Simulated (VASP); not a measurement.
# TiPd (Pm-3m) in VASP: a series of runs, part 3 of 3

VASP 6.6.1. Earlier steps stand in the parts before.

## (5) Relaxation of cell and atoms, LDA

This run uses another cell than the first one, of 16.08 Å³/atom.

File INCAR:

```
  PREC = Accurate
  ENCUT = 500
  EDIFF = 1E-7
  ISMEAR = -1
  SIGMA = 0.1
  LREAL = F
  LASPH = T
  NELM = 120
  ALGO = Normal
  ISIF = 3
  LWAVE = F
  LCHARG = F
  IBRION = 2
  NSW = 80
  EDIFFG = -0.01
  GGA_COMPAT = F
  NELMIN = 4
```

File KPOINTS:

```
regular mesh
0
Gamma
  9 9 9
```

File POSCAR:

```
TiPd
1.0
    3.1800000000      0.0000000000      0.0000000000
    0.0000000000      3.1800000000      0.0000000000
    0.0000000000      0.0000000000      3.1800000000
Ti Pd
1 1
Direct
    0.5000000000      0.5000000000      0.5000000000
    0.0000000000      0.0000000000      0.0000000000
```

Potentials or basis: VASP PAW LDA potentials, release 64 (Ti_sv, Pd).

The run is started by

```sh
cat potpaw_LDA.64/Ti_sv/POTCAR potpaw_LDA.64/Pd/POTCAR > POTCAR
mpirun -np 1 vasp_std > vasp.out
```

OUTCAR:

```text
PREC = Accurate
   ENCUT = 500
   EDIFF = 1E-7
   ISMEAR = -1
   LREAL = F
   LASPH = T
   NELM = 120
   ISIF = 3
   IBRION = 2
   NSW = 80
   EDIFFG = -0.01
   NELMIN = 4

 ion  position               nearest neighbor table
   1  0.500  0.500  0.500-   2 2.75   2 2.75   2 2.75   2 2.75   2 2.75   2 2.75   2 2.75   2 2.75

   2  0.000  0.000  0.000-   1 2.75   1 2.75   1 2.75   1 2.75   1 2.75   1 2.75   1 2.75   1 2.75

  LATTYP: Found a simple cubic cell.
 ALAT       =     3.1800000000

  Lattice vectors:

 A1 = (   3.1800000000,   0.0000000000,   0.0000000000)
 A2 = (   0.0000000000,   3.1800000000,   0.0000000000)
 A3 = (   0.0000000000,   0.0000000000,   3.1800000000)

Analysis of symmetry for initial positions (statically):
=====================================================================
 Subroutine PRICEL returns:
 Original cell was already a primitive cell.

 Routine SETGRP: Setting up the symmetry group for a
 simple cubic supercell.

 Subroutine GETGRP returns: Found 48 space group operations
 (whereof 48 operations were pure point group operations)
 out of a pool of 48 trial point group operations.

The static configuration has the point symmetry O_h .

Analysis of symmetry for dynamics (positions and initial velocities):
=====================================================================
 Subroutine PRICEL returns:
 Original cell was already a primitive cell.

 Routine SETGRP: Setting up the symmetry group for a
 simple cubic supercell.

 Subroutine GETGRP returns: Found 48 space group operations
 (whereof 48 operations were pure point group operations)
 out of a pool of 48 trial point group operations.

The dynamic configuration has the point symmetry O_h .

 Subroutine INISYM returns: Found 48 space group operations
 (whereof 48 operations are pure point group operations),
 and found     1 'primitive' translations

----------------------------------------------------------------------------------------

                                     Primitive cell

  volume of cell :      32.1574

  direct lattice vectors                    reciprocal lattice vectors
     3.180000000  0.000000000  0.000000000     0.314465409  0.000000000  0.000000000
     0.000000000  3.180000000  0.000000000     0.000000000  0.314465409  0.000000000
     0.000000000  0.000000000  3.180000000     0.000000000  0.000000000  0.314465409

  length of vectors
     3.180000000  3.180000000  3.180000000     0.314465409  0.314465409  0.314465409

  position of ions in fractional coordinates (direct lattice)
     0.500000000  0.500000000  0.500000000
     0.000000000  0.000000000  0.000000000

  ion indices of the primitive-cell ions
   primitive index   ion index
                 1           1
                 2           2

----------------------------------------------------------------------------------------

 KPOINTS: regular mesh

Automatic generation of k-mesh.
 Grid dimensions read from file:
 generate k-points for:    9    9    9

 Generating k-lattice:

  Cartesian coordinates                     Fractional coordinates (reciprocal lattice)
     0.034940601  0.000000000  0.000000000     0.111111111  0.000000000  0.000000000
     0.000000000  0.034940601  0.000000000     0.000000000  0.111111111  0.000000000
     0.000000000  0.000000000  0.034940601     0.000000000  0.000000000  0.111111111

  Length of vectors
     0.034940601  0.034940601  0.034940601

  Shift w.r.t. Gamma in fractional coordinates (k-lattice)
     0.000000000  0.000000000  0.000000000

 Subroutine IBZKPT returns following result:
 ===========================================

 Found     35 irreducible k-points:

 Following reciprocal coordinates:
            Coordinates               Weight
  0.000000  0.000000  0.000000      1.000000
  0.111111  0.000000  0.000000      6.000000
  0.222222  0.000000  0.000000      6.000000
  0.333333  0.000000  0.000000      6.000000
  0.444444  0.000000  0.000000      6.000000
  0.111111  0.111111  0.000000     12.000000
[... 16 lines left out ...]
  0.333333  0.333333  0.111111     24.000000
  0.444444  0.333333  0.111111     48.000000
 [... further k-points ...]
   k-points           NKPTS =     35   k-points in BZ     NKDIM =     35   number of bands    NBANDS=     15
   number of dos      NEDOS =    301   number of ions     NIONS =      2
   total plane-waves  NPLWV =  13824
   dimension x,y,z NGX =    24 NGY =   24 NGZ =   24
   dimension x,y,z NGXF=    48 NGYF=   48 NGZF=   48
   ions per type =               1   1
   NGX,Y,Z   is equivalent  to a cutoff of  12.55, 12.55, 12.55 a.u.
   NGXF,Y,Z  is equivalent  to a cutoff of  25.09, 25.09, 25.09 a.u.
 SYSTEM =  unknown system
   PREC   = accura    normal or accurate (medium, high low for compatibility)
   ISTART =      0    job   : 0-new  1-cont  2-samecut
   ICHARG =      2    charge: 1-file 2-atom 10-const
   ISPIN  =      1    spin polarized calculation?
   LNONCOLLINEAR =      F non collinear calculations
   LSORBIT =      F    spin-orbit coupling
   LASPH  =      T    aspherical Exc in radial PAW
   ENCUT  =  500.0 eV  36.75 Ry    6.06 a.u.   5.80  5.80  5.80*2*pi/ulx,y,z
   NELM   =    120;   NELMIN=  4; NELMDL= -5     # of ELM steps
   EDIFF  = 0.1E-06   stopping-criterion for ELM
   LREAL  =      F    real-space projection
   EDIFFG = -.1E-01   stopping-criterion for IOM
   NSW    =     80    number of steps for IOM
   IBRION =      2    ionic relax: 0-MD 1-quasi-New 2-CG
   NFREE  =      1    steps in history (QN), initial steepest desc. (CG)
   ISIF   =      3    stress and relaxation
   ISYM   =      2    0-nonsym 1-usesym 2-fastsym
   POTIM  = 0.5000    time-step for ionic-motion
   TEBEG  =    0.0;   TEEND  =   0.0 temperature during run
   PSTRESS=    0.0 pullay stress
   NELECT =      22.0000    total number of electrons
   NUPDOWN=      -1.0000    fix difference up-down
   EMIN   =  10.00;   EMAX   =-10.00  energy-range for DOS
   EFERMI =   0.00;   METHOD = LEGACY
   ISMEAR =    -1;   SIGMA  =   0.10  broadening in eV -4-tet -1-fermi 0-gaus
   EFERMI_NEDOS =   21; number of points for ismear=-14 and -15
   IALGO  =     38    algorithm
   IMIX   =      4    mixing-type and parameters
     AMIX     =   0.40;   BMIX     =  1.00
     AMIX_MAG =   1.60;   BMIX_MAG =  1.00
  volume/ion in A,a.u.               =      16.08       108.50
  Fermi-wavevector in a.u.,A,eV,Ry     =   1.442520  2.725968 28.311885  2.080865
  Thomas-Fermi vector in A             =   2.561031
   LORBIT       =      0    0 simple, 1 ext, 2 COOP (PROOUT), +10 PAW based schemes
   GGA     = CA    functional components
   LHFCALC =     F    Hartree Fock is set to
   AEXX    =    0.0000 exact exchange contribution
   IVDW    =     0    specifies the selected vdW correction
   LEPSILON=     F    determine dielectric tensor
   LRPA    =     F    only Hartree local field effects (RPA)
 conjugate gradient relaxation of ions
 non-spin polarized calculation
  energy-cutoff  :      500.00
  volume of cell :       32.16
 maximum number of plane-waves:       831
 NGX is ok and might be reduce to    24
   NGX = 11   NGY = 11   NGZ = 11

--------------------------------------- Ionic step        1  -------------------------------------------

 number of electron      21.9999991 magnetization

 Free energy of the ion-electron system (eV)
  ---------------------------------------------------
  ext. energy  EPLUGINS =         0.00000000
  ---------------------------------------------------
  free energy    TOTEN  =       -15.98225548 eV

  energy without entropy =      -15.87405872  energy(sigma->0) =      -15.92815710

 E-fermi :   9.4203     XC(G=0): -12.5889

 val. band max:        9.4128890035   @ k =   0.3333   0.3333   0.0000
 cond. band min:       9.4391107980   @ k =   0.3333   0.3333   0.1111
 fundamental gap:      0.0262217945
 Fermi energy:         9.4202781108

 k-point     1 :       0.0000    0.0000    0.0000
  band No.  band energies     occupation
      1     -47.4097      2.00000
      2     -23.9444      2.00000
      3     -23.9444      2.00000
      4     -23.9444      2.00000
      5       2.1363      2.00000
      6       4.3231      2.00000
      7       4.3231      2.00000
      8       6.3999      2.00000
      9       6.3999      2.00000
     10       6.3999      2.00000
     11       9.8504      0.02674
     12       9.8504      0.02674
     13      11.5205      0.00000
     14      11.5205      0.00000
     15      11.5205      0.00000
[... 519 lines left out ...]
  energy  without entropy=      -15.9642713010  energy(sigma->0) =      -16.01483058

--------------------------------------- Ionic step        4  -------------------------------------------

 number of electron      22.0000006 magnetization

 Free energy of the ion-electron system (eV)
  ---------------------------------------------------
  ext. energy  EPLUGINS =         0.00000000
  ---------------------------------------------------
  free energy    TOTEN  =       -16.06543662 eV

  energy without entropy =      -15.96445211  energy(sigma->0) =      -16.01494436

 E-fermi :  10.4608     XC(G=0): -12.9863

 val. band max:       10.4544560814   @ k =   0.3333   0.2222   0.0000
 cond. band min:      10.4653192568   @ k =   0.3333   0.3333   0.0000
 fundamental gap:      0.0108631754
 Fermi energy:        10.4608402145

 k-point     1 :       0.0000    0.0000    0.0000
  band No.  band energies     occupation
      1     -46.2586      2.00000
      2     -22.7875      2.00000
      3     -22.7875      2.00000
      4     -22.7875      2.00000
      5       2.7916      2.00000
      6       4.8472      2.00000
      7       4.8472      2.00000
      8       7.1898      2.00000
      9       7.1898      2.00000
     10       7.1898      2.00000
     11      10.9324      0.01776
     12      10.9324      0.01776
     13      12.7841      0.00000
     14      12.7841      0.00000
     15      12.7841      0.00000
[... 443 lines left out ...]
  FREE ENERGIE OF THE ION-ELECTRON SYSTEM (eV)
  ---------------------------------------------------
  free  energy   TOTEN  =       -16.0654366160 eV

  energy  without entropy=      -15.9644521100  energy(sigma->0) =      -16.01494436

 reached required accuracy - stopping structural energy minimisation
```

OSZICAR:

```text
N       E                     dE             d eps       ncg     rms          rms(c)
DAV:   1     0.183699371232E+03    0.18370E+03   -0.11269E+04  1050   0.160E+03
DAV:   2    -0.501488947695E+01   -0.18871E+03   -0.18484E+03  1190   0.409E+02
[... 45 lines left out ...]
DAV:   3    -0.160654528909E+02   -0.22174E-05   -0.63889E-04  1540   0.246E-01    0.418E-02
DAV:   4    -0.160654246709E+02    0.28220E-04   -0.16215E-04  1328   0.125E-01    0.130E-02
DAV:   5    -0.160654308634E+02   -0.61925E-05   -0.12284E-05  1429   0.229E-02    0.817E-03
DAV:   6    -0.160654364631E+02   -0.55996E-05   -0.16053E-05  1749   0.152E-02    0.677E-03
DAV:   7    -0.160654366090E+02   -0.14597E-06   -0.66887E-07  1184   0.911E-03    0.152E-03
DAV:   8    -0.160654366160E+02   -0.69799E-08   -0.73695E-08   525   0.323E-03
   4 F= -.16065437E+02 E0= -.16014944E+02  d E =-.831811E-01
```

CONTCAR:

```text
TiPd
   1.00000000000000
     3.1048137626564429    0.0000000000000000    0.0000000000000000
     0.0000000000000000    3.1048137626564429    0.0000000000000000
     0.0000000000000000    0.0000000000000000    3.1048137626564429
  Ti              Pd
     1     1
Direct
     0.5000000000000000    0.5000000000000000    0.5000000000000000
     0.0000000000000000    0.0000000000000000    0.0000000000000000

  0.00000000E+00  0.00000000E+00  0.00000000E+00
  0.00000000E+00  0.00000000E+00  0.00000000E+00
```

Wall time 54 s (1 thread of Intel Xeon 8259CL, shared host); peak memory 0.15 GiB.

Results:

```yaml
Free_energy: -16.0654 eV
Relaxed_volume: 14.96 Å³/atom
Relaxed_cell: a = 3.105 Å, b = 3.105 Å, c = 3.105 Å, α = 90.00°, β = 90.00°, γ = 90.00°
Space_group_after_relaxing_to_0.1_Å: Pm-3m (No. 221)
Energy_gained_by_relaxing: 41.6 meV/atom
Ionic_steps: 4
Pressure_after_relaxing: -0.1 GPa
Band_gap_on_the_k_mesh: zero (bands 11 and 12 overlap by 1.83 eV)
```

Step by step:
```tsv
step	energy change (eV)	largest force (eV/Å)	pressure (GPa)	volume (Å³)
1	0.0000	0.0000	-11.16	32.16
2	0.0814	0.0000	21.27	27.22
3	-0.0831	0.0000	-0.29	29.97
4	-0.0832	0.0000	-0.05	29.93
```

Final structure:
```
CELL_PARAMETERS angstrom
3.10481 0.00000 0.00000
0.00000 3.10481 0.00000
0.00000 0.00000 3.10481
ATOMIC_POSITIONS crystal
Ti 0.50000 0.50000 0.50000
Pd 0.00000 0.00000 0.00000
```

LDA usually gives volumes a few per cent too small. Zero-point motion and thermal expansion aren't in these numbers.

## (6) Relaxation of cell and atoms, PBEsol

This run uses another cell than the first one, of 16.08 Å³/atom.

File INCAR:

```
ALGO     = Normal         # electronic algorithm
EDIFF    = 1E-7           # SCF threshold, eV
EDIFFG   = -0.01          # ionic threshold
ENCUT    = 500            # plane-wave cutoff, eV
GGA      = PS             # functional
GGA_COMPAT= False        
IBRION   = 2              # ionic algorithm
ISIF     = 3              # what is computed and relaxed
ISMEAR   = -1             # smearing method
LASPH    = True           # aspherical terms in the spheres
LCHARG   = False          # write CHGCAR
LREAL    = False          # projectors in reciprocal space
LWAVE    = False          # write WAVECAR
NELM     = 120            # most SCF steps
NELMIN   = 4            
NSW      = 80             # ionic steps
PREC     = Accurate       # precision mode
SIGMA    = 0.1            # smearing width, eV
```

File KPOINTS:

```
k-points
0
Gamma
  9 9 9
```

POSCAR is that of step 5.

Potentials or basis: VASP PAW PBE potentials, release 64 (Ti_sv, Pd).

The run is started by

```sh
cat potpaw_PBE.64/Ti_sv/POTCAR potpaw_PBE.64/Pd/POTCAR > POTCAR
mpirun -np 1 vasp_std > vasp.out
```

Wall time 56 s (1 thread of Intel Xeon 8259CL, shared host); peak memory 0.15 GiB.

The run converged. Its results:

```yaml
Free_energy: -15.3082 eV
Relaxed_volume: 15.38 Å³/atom
Relaxed_cell: a = 3.133 Å, b = 3.133 Å, c = 3.133 Å, α = 90.00°, β = 90.00°, γ = 90.00°
Space_group_after_relaxing_to_0.1_Å: Pm-3m (No. 221)
Energy_gained_by_relaxing: 15.8 meV/atom
Ionic_steps: 3
Pressure_after_relaxing: -0.1 GPa
Band_gap_on_the_k_mesh: zero (bands 11 and 12 overlap by 1.78 eV)
```

Step by step:
```
step  energy change (eV)  largest force (eV/Å)  pressure (GPa)  volume (Å³)
   1              0.0000                0.0000           -6.86        32.16
   2              0.0222                0.0000           10.81        29.06
   3             -0.0316                0.0000           -0.09        30.76
```

Final structure:
```cif
data_structure
_symmetry_space_group_name_H-M 'P 1'
_symmetry_Int_Tables_number 1
_cell_length_a 3.1332
_cell_length_b 3.1332
_cell_length_c 3.1332
_cell_angle_alpha 90.000
_cell_angle_beta 90.000
_cell_angle_gamma 90.000
_cell_volume 30.76
loop_
_atom_site_label
_atom_site_type_symbol
_atom_site_fract_x
_atom_site_fract_y
_atom_site_fract_z
_atom_site_occupancy
Ti1 Ti 0.50000 0.50000 0.50000 1
Pd1 Pd 0.00000 0.00000 0.00000 1
```

Levels at points of the mesh, in eV from the Fermi level:
| k point | band 9 | band 10 | band 11 | band 12 | band 13 | band 14 |
| --- | --- | --- | --- | --- | --- | --- |
| (0.00, 0.00, 0.00) | -3.17 | -3.17 | 0.46 | 0.46 | 2.25 | 2.25 |

Caveat: the PAW data sets were made with another functional, which shifts forces and pressure a little.

## (7) Relaxation of cell and atoms, PBEsol+D3(BJ)

This run uses another cell than the first one, of 16.08 Å³/atom.

File INCAR:

```
ALGO = Normal
EDIFF = 1E-7
EDIFFG = -0.01
ENCUT = 500
GGA = PS
GGA_COMPAT = F
IBRION = 2
ISIF = 3
ISMEAR = -1
IVDW = 12
LASPH = T
LCHARG = F
LREAL = F
LWAVE = F
NELM = 120
NELMIN = 4
NSW = 80
PREC = Accurate
SIGMA = 0.1
```

KPOINTS is that of step 6.

POSCAR is that of step 6.

The run is started by

```sh
cat potpaw_PBE.64/Ti_sv/POTCAR potpaw_PBE.64/Pd/POTCAR > POTCAR
mpirun -np 1 vasp_std > vasp.out
```

Wall time 79 s (1 thread of Intel Xeon 8259CL, shared host); peak memory 0.16 GiB.

Results (log left out):

| Item | Value |
| --- | --- |
| Free energy | -16.6040 eV |
| Relaxed volume | 14.79 Å³/atom |
| Relaxed cell | a = 3.092 Å, b = 3.092 Å, c = 3.092 Å, α = 90.00°, β = 90.00°, γ = 90.00° |
| Space group after relaxing (to 0.1 Å) | Pm-3m (No. 221) |
| Energy gained by relaxing | 56.9 meV/atom |
| Ionic steps | 4 |
| Pressure after relaxing | -0.1 GPa |
| Band gap on the k mesh | zero (bands 11 and 12 overlap by 1.86 eV) |
| Dispersion energy per atom | -0.660 eV |

The path:
```tsv
step	energy change (eV)	largest force (eV/Å)	pressure (GPa)	volume (Å³)
1	0.0000	0.0000	-12.99	32.16
2	0.1172	0.0000	26.37	26.46
3	-0.1137	0.0000	-0.42	29.63
4	-0.1138	0.0000	-0.07	29.57
```

Final structure:
```
Ti Pd
1.0
     3.09245    0.00000    0.00000
     0.00000    3.09245    0.00000
     0.00000    0.00000    3.09245
Ti Pd
1 1
Direct
  0.50000 0.50000 0.50000
  0.00000 0.00000 0.00000
```

Levels at points of the mesh, in eV from the Fermi level:
```
           k point  band 8  band 9  band 10  band 11  band 12  band 13  band 14  band 15
(0.00, 0.00, 0.00)   -3.31   -3.31    -3.31     0.49     0.49     2.38     2.38     2.38
```

Caveat: the PAW data sets were made with another functional, which shifts forces and pressure a little.

## (8) Summary

```csv
task,level,potentials or basis,cell,gap on the mesh (eV),pressure (GPa),relaxed volume (Å³/atom)
single point,LDA,"VASP PAW LDA potentials, release 64 (Ti_sv, Pd)","a = 3.103 Å, 2 atoms",none,0.3,-
single point,PBEsol+D3(BJ),"VASP PAW PBE potentials, release 64 (Ti_sv, Pd)","a = 3.093 Å, 2 atoms",none,-0.1,-
single point,PBEsol,"VASP PAW PBE potentials, release 64 (Ti_sv, Pd)","a = 3.133 Å, 2 atoms",none,-0.1,-
relaxation of cell and atoms,LDA,"VASP PAW LDA potentials, release 64 (Ti_sv, Pd)","relaxed from a = 3.180 Å, 2 atoms",none,-0.1,14.96
relaxation of cell and atoms,PBEsol,"VASP PAW PBE potentials, release 64 (Ti_sv, Pd)","relaxed from a = 3.180 Å, 2 atoms",none,-0.1,15.38
relaxation of cell and atoms,PBEsol+D3(BJ),"VASP PAW PBE potentials, release 64 (Ti_sv, Pd)","relaxed from a = 3.180 Å, 2 atoms",none,-0.1,14.79
```

Alike in all rows: no spin polarisation; k mesh 9 × 9 × 9; cutoff (eV) 500; smearing fermi-dirac 0.1 eV.

Caveats: the PAW data sets were made with another functional, which shifts forces and pressure a little (at least some runs).

Absolute energies hang on the potentials; compare differences alone.

The gap in the log of VASP goes by the Fermi energy; the results here count the filled bands.